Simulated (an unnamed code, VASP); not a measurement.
# Ge (Germanium) in two plane-wave programs

Wanted: the spread between two codes on one cell, functional and k mesh. Of the first pair: The structure shown is the start of the unnamed-code relaxation below; VASP solves that cell, so the two are compared at the walk's first step.

Program: the unnamed code. Level of theory: plane waves, with VASP 6.6.1 beside it; r2SCAN. Results are calculated unless marked as measured.

**1. Set-up**

Symmetry: Imma, No. 74, orthorhombic system. The conventional cell has a = 3.972 Å, b = 4.012 Å, c = 5.674 Å, α = 90.00°, β = 90.00°, γ = 90.00°. Nearest to Ge lie 4 Ge at 2.44 to 2.46 Å.

**2. The unnamed code: relaxation, r2SCAN**

The unnamed code runs on its PAW soft_1 files.

The two programs are compared at the cell with which this relaxation starts, whose forces are those of its first step.

Input file input.yaml:

```yaml
crystal:
  lattice:
    - [-0.0141846037, 2.8227361407, 2.8369207445]
    - [2.8227361407, -0.0141846037, 2.8369207445]
    - [2.808551537, 2.808551537, 0.0]
  atoms:
    - { symbol: Ge, position: [0.499983901, 0.499983901, 0.499983901] }
    - { symbol: Ge, position: [0.750016099, 0.750016099, 0.750016099] }
  conventional_axes: [[0, 0, 1], [1, -1, 0], [1, 1, -1]]
kpoints:
  mp_grid: { grid: [12, 12, 12], shift: [0.5, 0.5, 0.5] }
hamiltonian:
  xc: r2scan
  pseudopotentials: { kind: paw, paw: { folder: soft_1 } }
scf:
  occupations: { method: gaussian, width: 0.02 }
output:
  forces: true
  stress: true
  eigenvalues: true
relax:
  adjacent_minimum: "off"
  f_tol: 0.001
  max_steps: 60
  cell: { stress_tol: 0.01, fix: [a, angles] }
```

Launch:

```console
dft run input.yaml --threads 4 --pin off --max-ram 10240MiB --backend cpu --events-out ev --progress --plain --runs-dir out
```

Numbers of over 12 decimals in the logs are rounded to 6 here.

The program printed:

```text
Engine: dft, aarch64-unknown-linux-gnu
Pseudopotentials: kind: paw
Pseudopotential: Ge, paw, valence charge 14, recommended cutoff 500 eV (meta_gga), soft_1/Ge.paw
Functional definition: r2SCAN
  parameter k0 = 0.174
  parameter k1 = 0.065
  parameter a1 = 4.9479
  exchange = r2scan_x(k0 = k0, k1 = k1, a1 = a1)
  correlation = r2scan_c
Crystal: 2 atoms, lattice volume = 45.207 Å³
Basis set: ecut = 500 eV, 1143 PW (Γ), exchange–correlation on 120×120×120 points (64 copies of the dense FFT grid, shifted against one another)
Bands: 18, of which v1, the nominal top of the filled ones, is band 14 counted from 1 (13 counted from 0)
Symmetry: 4 space group operations
Space group: C2/m (ITA 12), of the structure as read, at distance tolerance 3.6e-5 Å
k-points: 468 of 1728
Non-local potential: Ge, projectors of the file, l = 0: 2, l = 1: 2, l = 2: 3, l = 3: 1
PAW form: soft (Blöchl's): semilocal exchange-correlation on the pseudo side does not see the compensation charge
PAW frozen core: Ge, regenerated for the run's functional (the file was generated under x = pbe(κ = 0.804, μ = 0.219515), c = pbe(β = 0.066725))
PAW one-centre angular grid: Ge, 590 points (default); XC on 160 Gauss nodes
Initial density: superposition of atomic densities (chi_scale 0.1, normalization cell)
Initial wavefunctions: pseudopotential atomic-orbital guess
Functional: x = r2scan, c = r2scan; τ floored in thin density (d = 2e-4 eV/Å³)
iter 1 solved again at ethr=1.70e-3 eV; its pass at ethr=3.10e-3 eV (dr2=4.77e-1 eV) is discarded
SCF iter   1: F=—  HF=-8605.757674 eV  |F-HF|=—  |Δ(HF+E_count)|=         —  Δρ=3.76e-2  dr2=4.82e-1  dr2_τ=4.68e-3  ethr=1.70e-3  ⟨swp⟩=1.0  Hψ=51367  notcnv=0
preconditioner: auto → none  [insulator: Δε(μ)=0.402 eV  Ē_g=24.354 eV  σ=0.020 eV  W_gap=1.00  n_scr=14 (ndim 8)  ℏωp=29.2 eV  f_vac=0.000  D(μ)=0.00/eV (n_scr^D=0)  ε∞_Penn≈2.4]
SCF iter   2: F=—  HF=-8605.799102 eV  |F-HF|=—  |Δ(HF+E_count)|=   4.14e-2  Δρ=1.91e-2  dr2=1.03e-1  dr2_τ=6.81e-4  ethr=1.70e-3  ⟨swp⟩=2.1  Hψ=10353  notcnv=0
SCF iter   3: F=—  HF=-8605.830508 eV  |F-HF|=—  |Δ(HF+E_count)|=   3.14e-2  Δρ=3.01e-3  dr2=1.66e-3  dr2_τ=3.46e-5  ethr=3.67e-4  ⟨swp⟩=3.2  Hψ=16937  notcnv=0
SCF iter   4: F=—  HF=-8605.828843 eV  |F-HF|=—  |Δ(HF+E_count)|=   1.66e-3  Δρ=6.51e-4  dr2=7.36e-5  dr2_τ=1.02e-6  ethr=5.93e-6  ⟨swp⟩=2.1  Hψ=16884  notcnv=0
SCF iter   5: F=—  HF=-8605.828876 eV  |F-HF|=—  |Δ(HF+E_count)|=   3.20e-5  Δρ=1.28e-4  dr2=2.96e-6  dr2_τ=5.40e-8  ethr=2.63e-7  ⟨swp⟩=2.0  Hψ=14976  notcnv=0
SCF iter   6: F=-8605.828877 eV  HF=-8605.828877 eV  |F-HF|=2.30e-9  |Δ(HF+E_count)|=   1.06e-6  Δρ=4.84e-6  dr2=6.33e-9  dr2_τ=2.54e-10  ethr=3.57e-10  ⟨swp⟩=3.8  Hψ=39201  notcnv=0
SCF 1 converged in 6 iterations: F = -8605.828877 eV  dr2 = 6.33e-9
  greatest PAW one-centre occupation: 0.998 electrons in one spin orbital (limit 2), on the Ge atom at site 1 (counted from 0), in its partial waves of l = 2
relax step   1: F+E_penalty+E_count = -8605.82887660 eV  Δ(F+E_penalty+E_count) = +0.000e0 eV  max|allowed force component| = 8.429e-2 eV/Å  Δτ_max = 0.0000 Å  P = +0.746 GPa  Ω = 45.207 Å³  fix = [a, alpha, beta, gamma]  reactions: a +1.788 GPa; beta +0.005 GPa/rad  (6 SCF iters, dr2 threshold 1.00e-7 eV, accepted)
[...]
relax step   2: F+E_penalty+E_count = -8605.82936802 eV  Δ(F+E_penalty+E_count) = -4.914e-4 eV  max|allowed force component| = 2.384e-3 eV/Å  Δτ_max = 0.0038 Å  P = +0.459 GPa  Ω = 45.379 Å³  energy of the carried Pulay correction = -2.537e-5 eV  fix = [a, alpha, beta, gamma]  reactions: a +1.409 GPa; beta +0.004 GPa/rad  (4 SCF iters, dr2 threshold 2.00e-7 eV, accepted)
[...]
relax step   3: F+E_penalty+E_count = -8605.82937274 eV  Δ(F+E_penalty+E_count) = -4.714e-6 eV  max|allowed force component| = 1.440e-3 eV/Å  Δτ_max = 0.0004 Å  P = +0.468 GPa  Ω = 45.373 Å³  energy of the carried Pulay correction = -2.453e-5 eV  fix = [a, alpha, beta, gamma]  reactions: a +1.409 GPa; beta +0.004 GPa/rad  (4 SCF iters, dr2 threshold 6.21e-9 eV, accepted)
[...]
relax step   4: F+E_penalty+E_count = -8605.82937346 eV  Δ(F+E_penalty+E_count) = -7.221e-7 eV  max|allowed force component| = 4.657e-5 eV/Å  Δτ_max = 0.0001 Å  P = +0.470 GPa  Ω = 45.372 Å³  energy of the carried Pulay correction = -2.436e-5 eV  fix = [a, alpha, beta, gamma]  reactions: a +1.410 GPa; beta +0.004 GPa/rad  (3 SCF iters, dr2 threshold 4.54e-10 eV, accepted)
[...]
relax step   5: F+E_penalty+E_count = -8605.82939815 eV  Δ(F+E_penalty+E_count) = -2.469e-5 eV  max|allowed force component| = 5.172e-5 eV/Å  Δτ_max = 0.0000 Å  P = +0.470 GPa  Ω = 45.372 Å³  fix = [a, alpha, beta, gamma]  reactions: a +1.410 GPa; beta +0.004 GPa/rad  stress off target by 4.86e-4 GPa on what of the cell is left free  SCF on the basis re-selected at this cell (its energy is not comparable with the rows above)  (6 SCF iters)
basis re-selected at this cell: Δ(F+E_penalty+E_count) = -2.469e-5 eV, ΔP = +0.000 GPa vs the last step (what re-selecting the basis moved, of the pressure what is left beyond the Pulay correction that the steps carried, after the strain that the cell walked since its last selection, with what the two solves' SCF thresholds leave and, on support functions, any second-order correction that the steps lacked; it is no m [...]
SCF converged after 6 iterations
Free energy (F): -8605.829398 eV
Harris-Foulkes:  -8605.829398 eV  (|F-HF|=1.82e-12)
Internal energy: -8605.829398 eV  (E = F + TS)
E sigma→0 (E₀):  -8605.829398 eV
Fermi energy:    8.498757 eV
--- Per-component energies (eV) ---
  E_band       = -319.589834
  E_kinetic    = 185.021331
  E_local      = -4505.336066  (includes V_loc(G=0)·N_el)
  E_nonlocal   = 436.711002
  E_hartree    = 2149.727140
  E_xc         = -131.824249
  E_vxc        = -136.769806  (∫ρ·V_xc dr)
  E_paw        = -4052.639054  (= ΣΔE_a)
  E_vpaw       = -605.830967  (= ΣTr[D̂ρ^β])
  E_aug_tail   = -0.000009  (compensation charges beyond the density's cutoff)
  E_vtau       = 7.160388  (kinetic-family band-sum trace: ∫τ·v_τ [+ j·A + Jᵃ·Aᵃ] dr)
  E_ewald      = -2685.317972
  E_core_change = -2.171521  (= ΣΔE_core)
  E_smearing   = -0.000000  (= −TS)
  E_closure    = -0.000000  (closes the sum)
  Σ components = -8605.829398   (vs F -8605.829398, Δ=0.00e0)
--- Forces (eV/Å), atoms counted from 1 ---
  atom   1  Ge     0.00000060     0.00000060    -0.00005172
  atom   2  Ge    -0.00000060    -0.00000060     0.00005172
  max |Σ_I F_I| component: 0.00e0 eV/Å
--- Stress (GPa, compression-positive) ---
        0.704960       0.705106      -0.002877
        0.705106       0.704960      -0.002877
       -0.002877      -0.002877       0.000486
  P = ⅓ Tr σ = 0.4701 GPa (4.701 kbar)
--- Band table (eV; the first three rows and the last of 468) ---
  k-point 0: bands = [... 10 lower, -4.9392, 7.7207, 8.2483, 8.2636, 9.2030, 11.0427, 11.1416, 11.1868]
  k-point 1: bands = [... 10 lower, -4.8187, 6.5078, 7.7617, 8.1723, 9.7311, 11.1712, 11.3406, 12.0182]
  k-point 2: bands = [... 10 lower, -4.5236, 4.8462, 7.3127, 7.8402, 9.6520, 11.6257, 11.9407, 13.2619]
  k-point 467: bands = [... 10 lower, -2.6768, 0.4995, 6.0528, 6.6856, 9.4435, 12.2063, 12.5700, 16.2898]
--- Relaxed structure (4 steps of the walk, 4 accepted, 1 SCFs on fresh bases) ---
  F+E_penalty+E_count = -8605.82939815 eV   max|allowed force component| = 5.172e-5 eV/Å   (the final SCF, on the basis selected at the relaxed cell)
  cell:  # Å, volume = 45.3717 Å³
    - [-0.014513, 2.823065, 2.846591]
    - [2.823065, -0.014513, 2.846591]
    - [2.808551537, 2.808551537, 0.0]
  atoms:
    - { symbol: Ge, position: [0.499358, 0.499358, 0.500614] }
    - { symbol: Ge, position: [0.750642, 0.750642, 0.749386] }
```

Wall time 51 s (4 threads of Arm Neoverse V1, shared host); peak memory 0.81 GiB.

The column dr2 measures how far the density is from self-consistency, as an energy; F and HF (Harris–Foulkes) agree once it is small.

(Part 1 of 4 ends here.)

[Lines on the potential files, build, host, timing and source positions are cut from VASP's logs without a mark.]

[Logs are printed without paths, hosts, clocks, repeated set-up lines and the standing remarks that a program may print on its own settings, such as how far it seeks lower states.]

[Hosts, paths, dates, database ids (printed as entryN), source tags and the programs' standing remarks are cut or masked in the printed files.]

[VASP runs that did not converge can be left out without a line of their own.]
